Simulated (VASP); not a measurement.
# YRh (Pm-3m) in VASP: single point with BLYP

Aim: the single point of YRh with BLYP.

Everything below comes from runs of VASP 6.6.1. Logs are shortened: lines on timing, memory, paths and dates and some standing lists are left out, and cuts for length are marked.

### 1 The cell of the first run

Symmetry: Pm-3m, No. 221, cubic system. The conventional cell has a = 3.407 Å, b = 3.407 Å, c = 3.407 Å, α = 90.00°, β = 90.00°, γ = 90.00°. Within 3.9 Å of Y (site symmetry m-3m) lie 8 Rh at 2.95 Å and 6 Y at 3.41 Å. Rh (site symmetry m-3m) has 8 Y at 2.95 Å and 6 Rh at 3.41 Å within 3.9 Å.

### 2 Single point, BLYP

File INCAR:

```
SYSTEM = YRh
PREC     = Accurate       ! precision mode
ENCUT    = 500            ! plane-wave cutoff, eV
EDIFF    = 1E-6           ! SCF threshold, eV
ISMEAR   = -1             ! smearing method
SIGMA    = 0.01           ! smearing width, eV
LREAL    = .False.        ! projectors in reciprocal space
LASPH    = .True.         ! aspherical terms in the spheres
NELM     = 120            ! most SCF steps
ALGO     = Normal         ! electronic algorithm
ISIF     = 2              ! what is computed and relaxed
LWAVE    = .False.        ! write WAVECAR
LCHARG   = .False.        ! write CHGCAR
GGA      = B5             ! functional
ALDAX    = 1.0          
AGGAX    = 1.0          
AGGAC    = 1.0          
ALDAC    = 0.0          
NBANDS   = 20             ! bands
GGA_COMPAT= .False.
```

File KPOINTS:

```
regular mesh
0
Gamma
  8 8 8
  0 0 0
```

File POSCAR:

```
YRh
1.0
    3.4070000000      0.0000000000      0.0000000000
    0.0000000000      3.4070000000      0.0000000000
    0.0000000000      0.0000000000      3.4070000000
Y Rh
1 1
Direct
    0.5000000000      0.5000000000      0.5000000000
    0.0000000000      0.0000000000      0.0000000000
```

Potentials or basis: VASP PAW PBE potentials, release 64 (Y_sv, Rh_pv).

Launch:

```
cat potpaw_PBE.64/Y_sv/POTCAR potpaw_PBE.64/Rh_pv/POTCAR > POTCAR
mpirun -np 1 vasp_std > vasp.out
```

OUTCAR:

```text
SYSTEM = YRh
   PREC = Accurate
   ENCUT = 500
   EDIFF = 1E-6
   ISMEAR = -1
   LREAL = .False.
   LASPH = .True.
   NELM = 120
   ISIF = 2
   GGA = B5

 ion  position               nearest neighbor table
   1  0.500  0.500  0.500-   2 2.95   2 2.95   2 2.95   2 2.95   2 2.95   2 2.95   2 2.95   2 2.95

   2  0.000  0.000  0.000-   1 2.95   1 2.95   1 2.95   1 2.95   1 2.95   1 2.95   1 2.95   1 2.95

  LATTYP: Found a simple cubic cell.
 ALAT       =     3.4070000000

  Lattice vectors:

 A1 = (   3.4070000000,   0.0000000000,   0.0000000000)
 A2 = (   0.0000000000,   3.4070000000,   0.0000000000)
 A3 = (   0.0000000000,   0.0000000000,   3.4070000000)

Analysis of symmetry for initial positions (statically):
=====================================================================
 Subroutine PRICEL returns:
 Original cell was already a primitive cell.

 Routine SETGRP: Setting up the symmetry group for a
 simple cubic supercell.

 Subroutine GETGRP returns: Found 48 space group operations
 (whereof 48 operations were pure point group operations)
 out of a pool of 48 trial point group operations.

The static configuration has the point symmetry O_h .

Analysis of symmetry for dynamics (positions and initial velocities):
=====================================================================
 Subroutine PRICEL returns:
 Original cell was already a primitive cell.

 Routine SETGRP: Setting up the symmetry group for a
 simple cubic supercell.

 Subroutine GETGRP returns: Found 48 space group operations
 (whereof 48 operations were pure point group operations)
 out of a pool of 48 trial point group operations.

The dynamic configuration has the point symmetry O_h .

 Subroutine INISYM returns: Found 48 space group operations
 (whereof 48 operations are pure point group operations),
 and found     1 'primitive' translations

----------------------------------------------------------------------------------------

                                     Primitive cell

  volume of cell :      39.5473

  direct lattice vectors                    reciprocal lattice vectors
     3.407000000  0.000000000  0.000000000     0.293513355  0.000000000  0.000000000
     0.000000000  3.407000000  0.000000000     0.000000000  0.293513355  0.000000000
     0.000000000  0.000000000  3.407000000     0.000000000  0.000000000  0.293513355

  length of vectors
[... 78 lines left out ...]
   LSORBIT =      F    spin-orbit coupling
   LASPH  =      T    aspherical Exc in radial PAW
   ENCUT  =  500.0 eV  36.75 Ry    6.06 a.u.   6.21  6.21  6.21*2*pi/ulx,y,z
   NELM   =    120;   NELMIN=  2; NELMDL= -5     # of ELM steps
   EDIFF  = 0.1E-05   stopping-criterion for ELM
   LREAL  =      F    real-space projection
   EDIFFG = 0.1E-04   stopping-criterion for IOM
   NSW    =      0    number of steps for IOM
   IBRION =     -1    ionic relax: 0-MD 1-quasi-New 2-CG
   NFREE  =      0    steps in history (QN), initial steepest desc. (CG)
   ISIF   =      2    stress and relaxation
   ISYM   =      2    0-nonsym 1-usesym 2-fastsym
   POTIM  = 0.5000    time-step for ionic-motion
   TEBEG  =    0.0;   TEEND  =   0.0 temperature during run
   PSTRESS=    0.0 pullay stress
   NELECT =      26.0000    total number of electrons
   NUPDOWN=      -1.0000    fix difference up-down
   EMIN   =  10.00;   EMAX   =-10.00  energy-range for DOS
   EFERMI =   0.00;   METHOD = LEGACY
   ISMEAR =    -1;   SIGMA  =   0.01  broadening in eV -4-tet -1-fermi 0-gaus
   EFERMI_NEDOS =   21; number of points for ismear=-14 and -15
   IALGO  =     38    algorithm
   IMIX   =      4    mixing-type and parameters
     AMIX     =   0.40;   BMIX     =  1.00
     AMIX_MAG =   1.60;   BMIX_MAG =  1.00
  volume/ion in A,a.u.               =      19.77       133.44
  Fermi-wavevector in a.u.,A,eV,Ry     =   1.423510  2.690044 27.570578  2.026380
  Thomas-Fermi vector in A             =   2.544100
   LORBIT       =      0    0 simple, 1 ext, 2 COOP (PROOUT), +10 PAW based schemes
   GGA     = B5    functional components
   LHFCALC =     F    Hartree Fock is set to
   AEXX    =    0.0000 exact exchange contribution
   IVDW    =     0    specifies the selected vdW correction
   LEPSILON=     F    determine dielectric tensor
   LRPA    =     F    only Hartree local field effects (RPA)
 non-spin polarized calculation
  energy-cutoff  :      500.00
  volume of cell :       39.55
 maximum number of plane-waves:      1024
 NGX is ok and might be reduce to    28
   NGX = 13   NGY = 13   NGZ = 13

 number of electron      26.0000003 magnetization

 Free energy of the ion-electron system (eV)
  ---------------------------------------------------
  ext. energy  EPLUGINS =         0.00000000
  ---------------------------------------------------
  free energy    TOTEN  =       -13.46066002 eV

  energy without entropy =      -13.45943275  energy(sigma->0) =      -13.46004638

 E-fermi :   7.3051     XC(G=0): -11.0858

 val. band max:        7.2824834062   @ k =   0.5000   0.2500   0.2500
 cond. band min:       7.3078443449   @ k =   0.5000   0.3750   0.1250
 fundamental gap:      0.0253609387
 Fermi energy:         7.3050779422

 k-point     1 :       0.0000    0.0000    0.0000
  band No.  band energies     occupation
      1     -38.4643      2.00000
      2     -38.4643      2.00000
      3     -38.4643      2.00000
      4     -35.0293      2.00000
      5     -14.9025      2.00000
      6     -14.9025      2.00000
[... 541 lines left out ...]
     19      14.1707      0.00000
     20      17.3079      0.00000

 [... further k-points ...]

------------------------ aborting loop because EDIFF is reached ----------------------------------------

  FORCE on cell =-STRESS in cart. coord.  units (eV):
  Direction    XX          YY          ZZ          XY          YZ          ZX
  --------------------------------------------------------------------------------------
  -------------------------------------------------------------------------------------
  Total        1.9812442      1.9812442      1.9812442     -0.0000000     -0.0000000      0.0000000
  in kB       80.2661043     80.2661043     80.2661043     -0.0000000     -0.0000000      0.0000000
  external PRESSURE =      80.2661043 kB  Pullay stress =       0.0000000 kB

 VOLUME and BASIS-vectors are now :
 -----------------------------------------------------------------------------
  energy-cutoff  :      500.00
  volume of cell :       39.55
      direct lattice vectors                 reciprocal lattice vectors
     3.407000000  0.000000000  0.000000000     0.293513355  0.000000000  0.000000000
     0.000000000  3.407000000  0.000000000     0.000000000  0.293513355  0.000000000
     0.000000000  0.000000000  3.407000000     0.000000000  0.000000000  0.293513355

 POSITION                                       TOTAL-FORCE (eV/Angst)
 -----------------------------------------------------------------------------------
      1.70350      1.70350      1.70350         0.000000      0.000000      0.000000
      0.00000      0.00000      0.00000         0.000000      0.000000      0.000000
 -----------------------------------------------------------------------------------
    total drift:                               -0.000000      0.000000      0.000000

  FREE ENERGIE OF THE ION-ELECTRON SYSTEM (eV)
  ---------------------------------------------------
  free  energy   TOTEN  =       -13.4606600180 eV

  energy  without entropy=      -13.4594327496  energy(sigma->0) =      -13.46004638
```

Run time: 42 s. Hardware: 1 thread of Intel Xeon 8481C, shared host; peak memory 0.19 GiB.

Results:

```yaml
Free_energy: -13.4607 eV
Pressure: 8.0 GPa
Band_gap_on_the_k_mesh: zero (bands 13 and 14 overlap by 0.85 eV)
```

Levels at points of the mesh, in eV from the Fermi level:
| k point | band 11 | band 12 | band 13 | band 14 | band 15 | band 16 |
| --- | --- | --- | --- | --- | --- | --- |
| (0.00, 0.00, 0.00) | -1.72 | -1.72 | -1.72 | 2.19 | 2.19 | 5.70 |
| (0.50, 0.00, 0.00) | -1.85 | -1.85 | -1.38 | 0.40 | 0.43 | 2.23 |
| (0.50, 0.50, 0.00) | -2.68 | -0.70 | 0.19 | 1.97 | 1.97 | 2.85 |
| (0.50, 0.50, 0.50) | -1.00 | -1.00 | -1.00 | -0.65 | -0.65 | 4.87 |

Caveat: the cell stands under pressure; the PAW data sets were made with another functional, which shifts forces and pressure a little.

The gap in the log of VASP goes by the Fermi energy; the results here count the filled bands.